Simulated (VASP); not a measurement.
# AlNi3: a series over U

Wanted: how far the results for AlNi3 hang on the Hubbard correction. The start is a computed cell from the Materials Project.

Main program and level: VASP 6.6.1; PBEsol, spin-polarised from a ferromagnetic start; plane waves and PAW (Ni, Al), in the first sound run; inputs show where later runs differ.

Report form: the programs' logs are mostly left out.

## Step 1: The starting structure

Symmetry: Pm-3m, No. 221, cubic system. The conventional cell has a = 3.523 Å, b = 3.523 Å, c = 3.523 Å, α = 90.00°, β = 90.00°, γ = 90.00°. Nearest to Ni lie 8 Ni at 2.49 Å and 4 Al at 2.49 Å. Nearest to Al lie 12 Ni at 2.49 Å. Farther neighbours are not listed.

Coordinates:

```cif
data_structure
_symmetry_space_group_name_H-M 'Pm-3m'
_symmetry_Int_Tables_number 221
_cell_length_a 3.5231
_cell_length_b 3.5231
_cell_length_c 3.5231
_cell_angle_alpha 90.000
_cell_angle_beta 90.000
_cell_angle_gamma 90.000
_cell_volume 43.73
loop_
_atom_site_label
_atom_site_type_symbol
_atom_site_symmetry_multiplicity
_atom_site_Wyckoff_symbol
_atom_site_fract_x
_atom_site_fract_y
_atom_site_fract_z
_atom_site_occupancy
Ni1 Ni 3 c 0.50000 0.50000 0.00000 1
Al1 Al 1 a 0.00000 0.00000 0.00000 1
```

## Step 2: Series over U, start order fm, U 0

U penalises partly filled orbitals; repeating the run over U shows how far moments and gap depend on it.

The input, INCAR:

```
SYSTEM = AlNi3
PREC = Accurate
ENCUT = 350
EDIFF = 1E-06
NELM = 150
ISMEAR = 0
SIGMA = 0.1
LREAL = .FALSE.
ALGO = Normal
GGA = PS
NBANDS = 28
ISPIN = 2
MAGMOM = 1 1 1 0
LASPH = .TRUE.
LMAXMIX = 4
LORBIT = 11
LWAVE = .FALSE.
LCHARG = .FALSE.
AMIX = 0.2
BMIX = 1E-04
AMIX_MAG = 0.8
BMIX_MAG = 1E-04
NEDOS = 1200
```

The input, POSCAR:

```
AlNi3
1.0
    3.5230547267      0.0000000000      0.0000000000
    0.0000000000      3.5230547267      0.0000000000
    0.0000000000      0.0000000000      3.5230547267
Ni Al
3 1
Direct
    0.5000000000      0.5000000000      0.0000000000
    0.5000000000      0.0000000000      0.5000000000
    0.0000000000      0.5000000000      0.5000000000
    0.0000000000      0.0000000000      0.0000000000
```

The input, KPOINTS:

```
Automatic mesh
0
Gamma
5 5 5
0 0 0
```

The projector-augmented-wave data sets are Ni and Al (PBE family, release 64).

Launch:

```bash
$ mpirun -np 1 vasp_std
```

Run time: 26 s. Hardware: 1 MPI rank of AMD EPYC 7R43, shared host; peak memory 0.11 GiB.

The magnetic state follows from one typed start and may not be the lowest. The k-mesh is coarse for a metal. The PAW data sets were made with PBE, which is usual practice but a small mismatch for other functionals.

This step gave:

| Quantity | Value |
| --- | --- |
| electronic cycles | 15 |
| electrons | 33 |
| free energy (TOTEN) | -24.31 eV |
| energy at zero smearing | -24.30 eV |
| Fermi energy | 9.723 eV |
| moment of the cell, from the last line of the log | 0.4478 μB |
| labelled metallic, from the levels on this mesh | yes |
| DOS at the Fermi level | 3.886 states/eV/cell |

Spin moment in the PAW sphere by atom:

```tsv
atom	spin moment in the PAW sphere (μB)
Ni1	0.160
Ni2	0.160
Ni3	0.160
Al4	-0.007
```

The density of states has structure finer than the step of the table below, so its rows give means over 1 eV, whole bins alone (the curve runs from -11.6 to 7.91 eV). Peaks (eV: height): total up -2.8: 5.42, -2.2: 5.74, -1.1: 7.79, -0.4: 5.04; total down -3.1: 4.94, -2.6: 5.66, -2.0: 5.36, -1.0: 7.15; Ni s up -7.8: 0.292, -4.5: 0.312, 4.5: 0.340, 5.2: 0.309; Ni s down -7.8: 0.317, -4.5: 0.306, 4.6: 0.369, 7.7: 0.293; Ni p up 2.3: 0.485, 5.1: 0.529, 6.6: 0.365, 7.7: 0.633.

Means over bins of 0.083 eV. The density of states by energy, zero at the Fermi level; means over each step; 7 of 12 lines; values in states/eV/cell:

```tsv
energy (eV)	total up	total down	Ni s up	Ni s down	Ni p up	Ni p down	Ni d up
-11	0	0	0	0	0	0	0
-10	0.0530	0.0540	0.0240	0.0244	0.00113	0.00112	3.0e-4
-9	0.162	0.161	0.0663	0.0658	0.00893	0.00900	0.00194
-8	0.257	0.263	0.0825	0.0841	0.0283	0.0293	0.00781
-7	0.266	0.263	0.0697	0.0681	0.0357	0.0355	0.0173
-6	0.497	0.493	0.105	0.105	0.0620	0.0621	0.0920
-5	0.756	0.696	0.157	0.147	0.0812	0.0787	0.238
-4	1.22	1.16	0.114	0.124	0.0701	0.0725	0.750
-3	3.70	3.41	0.0670	0.0737	0.193	0.185	2.92
-2	3.42	3.22	0.0229	0.0216	0.172	0.170	2.93
-1	4.79	4.85	0.0374	0.0384	0.0844	0.102	4.46
0	1.95	2.46	0.0231	0.0245	0.118	0.129	1.67
1	0.613	0.534	0.0285	0.0213	0.0819	0.0626	0.380
2	0.857	0.886	0.0420	0.0412	0.172	0.163	0.390
3	0.188	0.276	0.00316	0.00618	0.0570	0.0755	0.0589
4	0.436	0.344	0.0479	0.0237	0.0837	0.0738	0.148
5	0.813	0.903	0.119	0.140	0.146	0.150	0.250
6	0.341	0.292	0.0640	0.0586	0.0623	0.0525	0.0972
7	0.560	0.600	0.0381	0.0420	0.115	0.121	0.168
```

Energy at zero smearing: -24.30406 eV.

## Step 3: Series over U, start order AFM, U 0

This step: PBEsol, spin-polarised from a ferrimagnetic start; plane waves and PAW (Ni, Al) (VASP 6.6.1).

Changes to INCAR since step 2:

```diff
@@ -12,3 +12,3 @@
 ISPIN = 2
-MAGMOM = 1 1 1 0
+MAGMOM = 1 -1 1 0
 LASPH = .TRUE.
```

POSCAR is that of step 2.

KPOINTS is that of step 2.

Launch:

```bash
$ mpirun -np 1 vasp_std
```

Run time: 41 s. Hardware: 1 MPI rank; peak memory 0.12 GiB.

Numbers from this step:

| Quantity | Value |
| --- | --- |
| electronic cycles | 17 |
| moment of the cell, from the last line of the log | 0.4508 μB |

Energy at zero smearing: -24.30408 eV.

The run ends at a pressure of -1.26 GPa.

## Step 4: Series over U, start order fm, U 3

This step: PBEsol, DFT+U (Ni d 3 eV), spin-polarised from a ferromagnetic start; plane waves and PAW (Ni, Al) (VASP 6.6.1).

Changes to INCAR since step 3:

```diff
@@ -12,3 +12,9 @@
 ISPIN = 2
-MAGMOM = 1 -1 1 0
+MAGMOM = 1 1 1 0
+LDAU = .TRUE.
+LDAUTYPE = 2
+LDAUL = 2 -1
+LDAUU = 3 0
+LDAUJ = 0 0
+LDAUPRINT = 1
 LASPH = .TRUE.
```

POSCAR is that of step 3.

KPOINTS is that of step 3.

Launch:

```bash
$ mpirun -np 1 vasp_std
```

It took 29 s on 1 MPI rank; peak memory 0.12 GiB.

A U on the itinerant d states of such a compound is hard to justify; it moves the bands at the Fermi level.

Spin moment in the PAW sphere by atom:

```tsv
atom	spin moment in the PAW sphere (μB)
Ni1	0.307
Ni2	0.307
Ni3	0.307
Al4	-0.015
```

Energy at zero smearing: -18.64960 eV.

## Step 5: Series over U, start order AFM, U 3

This step: PBEsol, DFT+U (Ni d 3 eV), spin-polarised from a ferrimagnetic start; plane waves and PAW (Ni, Al) (VASP 6.6.1).

Changes to INCAR since step 4:

```diff
@@ -12,3 +12,3 @@
 ISPIN = 2
-MAGMOM = 1 1 1 0
+MAGMOM = 1 -1 1 0
 LDAU = .TRUE.
```

POSCAR is that of step 4.

KPOINTS is that of step 4.

Launch:

```bash
$ mpirun -np 1 vasp_std
```

Wall time 46 s (1 MPI rank); peak memory 0.12 GiB.

Energy at zero smearing: -18.64960 eV.

The run ends at a pressure of -7.45 GPa.

## Step 6: Series over U, start order fm, U 5

This step: PBEsol, DFT+U (Ni d 5 eV), spin-polarised from a ferromagnetic start; plane waves and PAW (Ni, Al) (VASP 6.6.1).

Changes to INCAR since step 5:

```diff
@@ -12,3 +12,3 @@
 ISPIN = 2
-MAGMOM = 1 -1 1 0
+MAGMOM = 1 1 1 0
 LDAU = .TRUE.
@@ -16,3 +16,3 @@
 LDAUL = 2 -1
-LDAUU = 3 0
+LDAUU = 5 0
 LDAUJ = 0 0
```

POSCAR is that of step 5.

KPOINTS is that of step 5.

Launch:

```bash
$ mpirun -np 1 vasp_std
```

Run time: 29 s. Hardware: 1 MPI rank; peak memory 0.11 GiB.

Energy at zero smearing: -15.17657 eV.

The run ends at a pressure of -12.12 GPa.

## Step 7: Series over U, start order AFM, U 5

This step: PBEsol, DFT+U (Ni d 5 eV), spin-polarised from a ferrimagnetic start; plane waves and PAW (Ni, Al) (VASP 6.6.1).

Changes to INCAR since step 6:

```diff
@@ -12,3 +12,3 @@
 ISPIN = 2
-MAGMOM = 1 1 1 0
+MAGMOM = 1 -1 1 0
 LDAU = .TRUE.
```

POSCAR is that of step 6.

KPOINTS is that of step 6.

Launch:

```bash
$ mpirun -np 1 vasp_std
```

Wall time 50 s (1 MPI rank); peak memory 0.12 GiB.

Energy at zero smearing: -15.17657 eV.

The run ends at a pressure of -12.10 GPa.

## Step 8: Series over U, start order fm, U 6

This step: PBEsol, DFT+U (Ni d 6 eV), spin-polarised from a ferromagnetic start; plane waves and PAW (Ni, Al) (VASP 6.6.1).

Changes to INCAR since step 7:

```diff
@@ -12,8 +12,8 @@
 ISPIN = 2
-MAGMOM = 1 -1 1 0
+MAGMOM = 1 1 1 0
 LDAU = .TRUE.
-LDAUTYPE = 2
+LDAUTYPE = 1
 LDAUL = 2 -1
-LDAUU = 5 0
-LDAUJ = 0 0
+LDAUU = 6 0
+LDAUJ = 0.9 0
 LDAUPRINT = 1
```

POSCAR is that of step 7.

KPOINTS is that of step 7.

Launch:

```bash
$ mpirun -np 1 vasp_std
```

It took 26 s on 1 MPI rank; peak memory 0.12 GiB.

Energy at zero smearing: -15.03784 eV.

The run ends at a pressure of -12.09 GPa.

## Step 9: Series over U, start order AFM, U 6

This step: PBEsol, DFT+U (Ni d 6 eV), spin-polarised from a ferrimagnetic start; plane waves and PAW (Ni, Al) (VASP 6.6.1).

Changes to INCAR since step 8:

```diff
@@ -12,3 +12,3 @@
 ISPIN = 2
-MAGMOM = 1 1 1 0
+MAGMOM = 1 -1 1 0
 LDAU = .TRUE.
```

POSCAR is that of step 8.

KPOINTS is that of step 8.

Launch:

```bash
$ mpirun -np 1 vasp_std
```

Elapsed: 47 s, on 1 MPI rank; peak memory 0.12 GiB.

Energy at zero smearing: -15.03782 eV.

The run ends at a pressure of -12.12 GPa.

## Step 10: Series over U, start order fm, U 8

This step: PBEsol, DFT+U (Ni d 8 eV), spin-polarised from a ferromagnetic start; plane waves and PAW (Ni, Al) (VASP 6.6.1).

Changes to INCAR since step 9:

```diff
@@ -12,8 +12,8 @@
 ISPIN = 2
-MAGMOM = 1 -1 1 0
+MAGMOM = 1 1 1 0
 LDAU = .TRUE.
-LDAUTYPE = 1
+LDAUTYPE = 2
 LDAUL = 2 -1
-LDAUU = 6 0
-LDAUJ = 0.9 0
+LDAUU = 8 0
+LDAUJ = 0 0
 LDAUPRINT = 1
```

POSCAR is that of step 9.

KPOINTS is that of step 9.

Launch:

```bash
$ mpirun -np 1 vasp_std
```

Wall time 69 s (1 MPI rank); peak memory 0.12 GiB.

A U on the itinerant d states of such a compound is hard to justify; it moves the bands at the Fermi level and favours large moments.

Spin moment in the PAW sphere by atom:

```tsv
atom	spin moment in the PAW sphere (μB)
Ni1	0.585
Ni2	0.585
Ni3	0.585
Al4	-0.022
```

Energy at zero smearing: -10.51568 eV.

## Step 11: Series over U, start order AFM, U 8

This step: PBEsol, DFT+U (Ni d 8 eV), spin-polarised from a ferrimagnetic start; plane waves and PAW (Ni, Al) (VASP 6.6.1).

Changes to INCAR since step 10:

```diff
@@ -12,3 +12,3 @@
 ISPIN = 2
-MAGMOM = 1 1 1 0
+MAGMOM = 1 -1 1 0
 LDAU = .TRUE.
```

POSCAR is that of step 10.

KPOINTS is that of step 10.

Launch:

```bash
$ mpirun -np 1 vasp_std
```

Run time: 5.3 min. Hardware: 1 MPI rank; peak memory 0.12 GiB.

The electronic loop did not meet EDIFF within NELM cycles, so this run is left out of the comparison.

## Step 12: Summary

This step: DFT+U series, PBEsol; plane waves and PAW (VASP 6.6.1).

Derived from the runs above.

Energies at different U are not comparable. U series, by row:

```tsv
U (eV)	J (eV)	LDAUTYPE	start	energy (eV/atom)	mean moment (μB)	gap on the mesh (eV)	pressure (GPa)
0	0	-	fm	-6.076	0.16	0	-1.367
0	0	-	afm	-6.076	0.162	0	-1.259
3	0	2	fm	-4.662	0.307	0	-7.456
3	0	2	afm	-4.662	0.307	0	-7.45
5	0	2	fm	-3.794	0.31	0	-12.12
5	0	2	afm	-3.794	0.31	0	-12.1
6	0.9	1	fm	-3.759	0.324	0	-12.09
6	0.9	1	afm	-3.759	0.3243	0	-12.12
8	0	2	fm	-2.629	0.585	0	-14.43
```

## Step 13: What came out

```
U = 0 eV, J = 0 eV, fm start    : mean size of the moments 0.16 μB
U = 0 eV, J = 0 eV, afm start   : mean size of the moments 0.16 μB
U = 3 eV, J = 0 eV, fm start    : mean size of the moments 0.31 μB
U = 3 eV, J = 0 eV, afm start   : mean size of the moments 0.31 μB
U = 5 eV, J = 0 eV, fm start    : mean size of the moments 0.31 μB
U = 5 eV, J = 0 eV, afm start   : mean size of the moments 0.31 μB
U = 6 eV, J = 0.9 eV, fm start  : mean size of the moments 0.32 μB
U = 6 eV, J = 0.9 eV, afm start : mean size of the moments 0.32 μB
U = 8 eV, J = 0 eV, fm start    : mean size of the moments 0.58 μB
```

For the ferromagnetic start without J, from U = 0 to 8 eV the mean moment goes from 0.16 to 0.58 μB, the cell stays metallic, and the pressure goes from -1.4 to -14.4 GPa. At U = 3 and 5 eV the antiferromagnetic start ended with all its larger moments parallel, so both rows there show a ferromagnet. A jump between neighbouring rows can also mean that the runs ended in different spin or orbital states. U acts inside the PAW spheres, so the same number means something else in a code with other projectors.

[Lines on the potential files, build, host, timing and source positions are cut from VASP's logs without a mark.]

[Logs are printed without paths, hosts, clocks, repeated set-up lines and the standing remarks that a program may print on its own settings, such as how far it seeks lower states.]

[Hosts, paths, dates, database ids (printed as entryN), source tags and the programs' standing remarks are cut or masked in the printed files.]

[In band tables of VASP the shares of atoms and orbitals are scaled to a sum of 1 inside the atoms' spheres.]

[Runs that stopped without an error message from VASP are left out.]
